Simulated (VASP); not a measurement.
# ZnCo3 (Fm-3m) in VASP: single point with PBEsol

Aim: the single point of ZnCo3 with PBEsol.

All numbers are computed with VASP 6.6.1; they aren't measurements. Logs are shortened: lines on timing, memory, paths and dates and some standing lists are left out, and cuts for length are marked.

## 1. The structure

It takes space group Fm-3m (No. 225, cubic). Conventional cell: a = 5.689 Å, b = 5.689 Å, c = 5.689 Å, α = 90.00°, β = 90.00°, γ = 90.00°. Around Zn (site symmetry m-3m) lie 8 Co at 2.46 Å. Co (site symmetry -43m) is surrounded by 4 Zn at 2.46 Å and 4 Co at 2.46 Å. Co (site symmetry m-3m) has 8 Co at 2.46 Å as nearest neighbours.

The cell comes from a database or a generator and needn't be the stable form of this composition.

## 2. Single point, PBEsol, collinear spin, typed start

The input, INCAR:

```
SYSTEM = ZnCo3
PREC     = Accurate       ! precision mode
ENCUT    = 520            ! plane-wave cutoff, eV
EDIFF    = 1E-6           ! SCF threshold, eV
ISMEAR   = -1             ! smearing method
SIGMA    = 0.15           ! smearing width, eV
LREAL    = .FALSE.        ! projectors in reciprocal space
LASPH    = .TRUE.         ! aspherical terms in the spheres
NELM     = 150            ! most SCF steps
ALGO     = Normal         ! electronic algorithm
ISIF     = 2              ! what is computed and relaxed
LWAVE    = .FALSE.        ! write WAVECAR
LCHARG   = .FALSE.        ! write CHGCAR
ISPIN    = 2              ! spin polarisation
MAGMOM   = 0 3.2 3.2 3.2  ! initial moments
LORBIT   = 11             ! projections on sites
LMAXMIX  = 4              ! l up to which the mixer works
GGA      = PS             ! functional
NBANDS   = 32             ! bands
```

The input, KPOINTS:

```
Automatic mesh
0
G
  7 7 7
  0 0 0
```

The input, POSCAR:

```
ZnCo3
1.0
    0.0000000000      2.8446300000      2.8446300000
    2.8446300000      0.0000000000      2.8446300000
    2.8446300000      2.8446300000      0.0000000000
Zn Co
1 3
Direct
    0.0000000000      0.0000000000      0.0000000000
    0.2500000000      0.2500000000      0.2500000000
    0.7500000000      0.7500000000      0.7500000000
    0.5000000000      0.5000000000      0.5000000000
```

Potentials or basis: VASP PAW PBE potentials, release 64 (Zn, Co).

The run is started by

```sh
$ cat potpaw_PBE.64/Zn/POTCAR potpaw_PBE.64/Co/POTCAR > POTCAR
$ mpirun -np 1 vasp_std > vasp.out
```

OUTCAR:

```text
SYSTEM = ZnCo3
   PREC = Accurate
   ENCUT = 520
   EDIFF = 1E-6
   ISMEAR = -1
   LREAL = .FALSE.
   LASPH = .TRUE.
   NELM = 150
   ISIF = 2
   ISPIN = 2
   LORBIT = 11
   GGA = PS

 ion  position               nearest neighbor table
   1  0.000  0.000  0.000-   3 2.46   3 2.46   3 2.46   2 2.46   2 2.46   2 2.46   3 2.46   2 2.46
                             4 2.84   4 2.84   4 2.84   4 2.84   4 2.84   4 2.84
   2  0.250  0.250  0.250-   1 2.46   1 2.46   1 2.46   4 2.46   4 2.46   4 2.46   4 2.46   1 2.46
                             3 2.84   3 2.84   3 2.84   3 2.84   3 2.84   3 2.84
   3  0.750  0.750  0.750-   4 2.46   4 2.46   4 2.46   1 2.46   1 2.46   1 2.46   4 2.46   1 2.46
                             2 2.84   2 2.84   2 2.84   2 2.84   2 2.84   2 2.84
   4  0.500  0.500  0.500-   2 2.46   2 2.46   2 2.46   3 2.46   3 2.46   3 2.46   3 2.46   2 2.46
                             1 2.84   1 2.84   1 2.84   1 2.84   1 2.84   1 2.84

  LATTYP: Found a face centered cubic cell.
 ALAT       =     5.6892600000

  Lattice vectors:

 A1 = (   0.0000000000,   2.8446300000,   2.8446300000)
 A2 = (   2.8446300000,   0.0000000000,   2.8446300000)
 A3 = (   2.8446300000,   2.8446300000,   0.0000000000)

Analysis of symmetry for initial positions (statically):
=====================================================================
 Subroutine PRICEL returns:
 Original cell was already a primitive cell.

 Routine SETGRP: Setting up the symmetry group for a
 face centered cubic supercell.

 Subroutine GETGRP returns: Found 48 space group operations
 (whereof 48 operations were pure point group operations)
 out of a pool of 48 trial point group operations.

The static configuration has the point symmetry O_h .

Analysis of symmetry for dynamics (positions and initial velocities):
=====================================================================
 Subroutine PRICEL returns:
 Original cell was already a primitive cell.

 Routine SETGRP: Setting up the symmetry group for a
 face centered cubic supercell.

 Subroutine GETGRP returns: Found 48 space group operations
 (whereof 48 operations were pure point group operations)
 out of a pool of 48 trial point group operations.

The dynamic configuration has the point symmetry O_h .

Analysis of structural, dynamic, and magnetic symmetry:
=====================================================================
 Subroutine PRICEL returns:
 Original cell was already a primitive cell.

 Routine SETGRP: Setting up the symmetry group for a
 face centered cubic supercell.

 Subroutine GETGRP returns: Found 48 space group operations
 (whereof 48 operations were pure point group operations)
 out of a pool of 48 trial point group operations.

The overall configuration has the point symmetry O_h .

 Subroutine INISYM returns: Found 48 space group operations
 (whereof 48 operations are pure point group operations),
 and found     1 'primitive' translations

----------------------------------------------------------------------------------------

                                     Primitive cell

  volume of cell :      46.0370

  direct lattice vectors                    reciprocal lattice vectors
     0.000000000  2.844630000  2.844630000    -0.175769784  0.175769784  0.175769784
     2.844630000  0.000000000  2.844630000     0.175769784 -0.175769784  0.175769784
     2.844630000  2.844630000  0.000000000     0.175769784  0.175769784 -0.175769784

  length of vectors
     4.022914326  4.022914326  4.022914326     0.304442196  0.304442196  0.304442196

  position of ions in fractional coordinates (direct lattice)
     0.000000000  0.000000000  0.000000000
     0.250000000  0.250000000  0.250000000
     0.750000000  0.750000000  0.750000000
     0.500000000  0.500000000  0.500000000

  ion indices of the primitive-cell ions
   primitive index   ion index
                 1           1
                 2           2
                 3           3
                 4           4

----------------------------------------------------------------------------------------

 KPOINTS: Automatic mesh

Automatic generation of k-mesh.
 Grid dimensions read from file:
 generate k-points for:    7    7    7

 Generating k-lattice:

  Cartesian coordinates                     Fractional coordinates (reciprocal lattice)
    -0.025109969  0.025109969  0.025109969     0.142857143  0.000000000  0.000000000
     0.025109969 -0.025109969  0.025109969     0.000000000  0.142857143  0.000000000
     0.025109969  0.025109969 -0.025109969     0.000000000  0.000000000  0.142857143

  Length of vectors
     0.043491742  0.043491742  0.043491742

  Shift w.r.t. Gamma in fractional coordinates (k-lattice)
     0.000000000  0.000000000  0.000000000

 Subroutine IBZKPT returns following result:
 ===========================================

 Found     20 irreducible k-points:

 Following reciprocal coordinates:
            Coordinates               Weight
  0.000000  0.000000  0.000000      1.000000
  0.142857  0.000000  0.000000      8.000000
  0.285714  0.000000  0.000000      8.000000
  0.428571  0.000000  0.000000      8.000000
  0.142857  0.142857  0.000000      6.000000
  0.285714  0.142857  0.000000     24.000000
[... 12 lines left out ...]
 -0.428571  0.428571  0.142857     24.000000
 -0.285714  0.428571  0.142857     24.000000
   k-points           NKPTS =     20   k-points in BZ     NKDIM =     20   number of bands    NBANDS=     32
   number of dos      NEDOS =    301   number of ions     NIONS =      4
   total plane-waves  NPLWV =  27000
   dimension x,y,z NGX =    30 NGY =   30 NGZ =   30
   dimension x,y,z NGXF=    60 NGYF=   60 NGZF=   60
   ions per type =               1   3
   NGX,Y,Z   is equivalent  to a cutoff of  12.40, 12.40, 12.40 a.u.
   NGXF,Y,Z  is equivalent  to a cutoff of  24.79, 24.79, 24.79 a.u.
 SYSTEM =  ZnCo3
   PREC   = accura    normal or accurate (medium, high low for compatibility)
   ISTART =      0    job   : 0-new  1-cont  2-samecut
   ICHARG =      2    charge: 1-file 2-atom 10-const
   ISPIN  =      2    spin polarized calculation?
   LNONCOLLINEAR =      F non collinear calculations
   LSORBIT =      F    spin-orbit coupling
   LASPH  =      T    aspherical Exc in radial PAW
   ENCUT  =  520.0 eV  38.22 Ry    6.18 a.u.   7.48  7.48  7.48*2*pi/ulx,y,z
   NELM   =    150;   NELMIN=  2; NELMDL= -5     # of ELM steps
   EDIFF  = 0.1E-05   stopping-criterion for ELM
   LREAL  =      F    real-space projection
   EDIFFG = 0.1E-04   stopping-criterion for IOM
   NSW    =      0    number of steps for IOM
   IBRION =     -1    ionic relax: 0-MD 1-quasi-New 2-CG
   NFREE  =      0    steps in history (QN), initial steepest desc. (CG)
   ISIF   =      2    stress and relaxation
   ISYM   =      2    0-nonsym 1-usesym 2-fastsym
   POTIM  = 0.5000    time-step for ionic-motion
   TEBEG  =    0.0;   TEEND  =   0.0 temperature during run
   PSTRESS=    0.0 pullay stress
   NELECT =      39.0000    total number of electrons
   NUPDOWN=      -1.0000    fix difference up-down
   EMIN   =  10.00;   EMAX   =-10.00  energy-range for DOS
   EFERMI =   0.00;   METHOD = LEGACY
   ISMEAR =    -1;   SIGMA  =   0.15  broadening in eV -4-tet -1-fermi 0-gaus
   EFERMI_NEDOS =   21; number of points for ismear=-14 and -15
   IALGO  =     38    algorithm
   IMIX   =      4    mixing-type and parameters
     AMIX     =   0.40;   BMIX     =  1.00
     AMIX_MAG =   1.60;   BMIX_MAG =  1.00
  volume/ion in A,a.u.               =      11.51        77.67
  Fermi-wavevector in a.u.,A,eV,Ry     =   1.549033  2.927247 32.647210  2.399502
  Thomas-Fermi vector in A             =   2.653898
   LORBIT       =     11    0 simple, 1 ext, 2 COOP (PROOUT), +10 PAW based schemes
   GGA     = PS    functional components
   LHFCALC =     F    Hartree Fock is set to
   AEXX    =    0.0000 exact exchange contribution
   IVDW    =     0    specifies the selected vdW correction
   LEPSILON=     F    determine dielectric tensor
   LRPA    =     F    only Hartree local field effects (RPA)
 spin polarized calculation
  energy-cutoff  :      520.00
  volume of cell :       46.04
 maximum number of plane-waves:      1267
 NGX is ok and might be reduce to    30
   NGX = 15   NGY = 15   NGZ = 15

 number of electron      39.0000034 magnetization       4.3991971

 Free energy of the ion-electron system (eV)
  ---------------------------------------------------
  ext. energy  EPLUGINS =         0.00000000
  ---------------------------------------------------
  free energy    TOTEN  =       -24.66712439 eV

  energy without entropy =      -24.30627012  energy(sigma->0) =      -24.48669725

 E-fermi :   8.0955     XC(G=0): -13.2310

 val. band max:        8.0825756775   @ k =   0.1429   0.0000   0.0000
 cond. band min:       8.0964973987   @ k =  -0.4286   0.4286   0.1429
 fundamental gap:      0.0139217211
 Fermi energy:         8.0955155058

 spin component 1

 k-point     1 :       0.0000    0.0000    0.0000
  band No.  band energies     occupation
      1      -1.5288      1.00000
      2       0.9680      1.00000
      3       0.9680      1.00000
      4       1.0148      1.00000
      5       1.0148      1.00000
      6       1.0148      1.00000
[... 669 lines left out ...]
     30      22.3802      0.00000
     31      23.4988      0.00000
 Fermi energy:         8.0955155058

 spin component 2

 k-point     1 :       0.0000    0.0000    0.0000
  band No.  band energies     occupation
      1      -1.4957      1.00000
      2       1.0258      1.00000
      3       1.0258      1.00000
      4       1.0258      1.00000
      5       1.0260      1.00000
      6       1.0260      1.00000
[... 669 lines left out ...]
     30      22.5661      0.00000
     31      23.8340      0.00000
 [bands above 31 left out]

------------------------ aborting loop because EDIFF is reached ----------------------------------------

  FORCE on cell =-STRESS in cart. coord.  units (eV):
  Direction    XX          YY          ZZ          XY          YZ          ZX
  --------------------------------------------------------------------------------------
  -------------------------------------------------------------------------------------
  Total       -2.3743120     -2.3743120     -2.3743120      0.0000000      0.0000000      0.0000000
  in kB      -82.6306193    -82.6306193    -82.6306193      0.0000000      0.0000000      0.0000000
  external PRESSURE =     -82.6306193 kB  Pullay stress =       0.0000000 kB

 VOLUME and BASIS-vectors are now :
 -----------------------------------------------------------------------------
  energy-cutoff  :      520.00
  volume of cell :       46.04
      direct lattice vectors                 reciprocal lattice vectors
     0.000000000  2.844630000  2.844630000    -0.175769784  0.175769784  0.175769784
     2.844630000  0.000000000  2.844630000     0.175769784 -0.175769784  0.175769784
     2.844630000  2.844630000  0.000000000     0.175769784  0.175769784 -0.175769784

 POSITION                                       TOTAL-FORCE (eV/Angst)
 -----------------------------------------------------------------------------------
      0.00000      0.00000      0.00000         0.000000     -0.000000      0.000000
      1.42231      1.42231      1.42231        -0.000000     -0.000000     -0.000000
      4.26694      4.26694      4.26694         0.000000      0.000000     -0.000000
      2.84463      2.84463      2.84463         0.000000     -0.000000      0.000000
 -----------------------------------------------------------------------------------
    total drift:                                0.000000     -0.000000     -0.000000

  FREE ENERGIE OF THE ION-ELECTRON SYSTEM (eV)
  ---------------------------------------------------
  free  energy   TOTEN  =       -24.6671243852 eV

  energy  without entropy=      -24.3062701163  energy(sigma->0) =      -24.48669725

 total charge

# of ion       s       p       d       tot
------------------------------------------
    1        0.631   0.619   9.756  11.006
    2        0.435   0.467   7.309   8.211
    3        0.435   0.467   7.309   8.211
    4        0.474   0.487   7.194   8.156
--------------------------------------------------
tot          1.975   2.040  31.569  35.584

 magnetization (x)

# of ion       s       p       d       tot
------------------------------------------
    1       -0.006  -0.041  -0.002  -0.049
    2       -0.004  -0.026   1.400   1.370
    3       -0.004  -0.026   1.400   1.370
    4       -0.006  -0.034   1.817   1.777
--------------------------------------------------
tot         -0.020  -0.126   4.615   4.469
```

Wall time 67 s (1 thread of AMD EPYC 9R45 (Zen 5), shared host); peak memory 0.18 GiB.

Results:

| Quantity | Value |
| --- | --- |
| Free energy | -24.6671 eV |
| Pressure | -8.3 GPa |
| Band gap on the k mesh | none (metal or under the smearing width) |
| Net moment | 4.40 μB per cell |
| Site moments | Zn -0.05; Co +1.37, +1.78 μB |
| Valence electrons inside the program's atomic spheres | Zn 11.01; Co 8.21, 8.16 |

Caveat: the PAW data sets were made with another functional, which shifts forces and pressure a little.
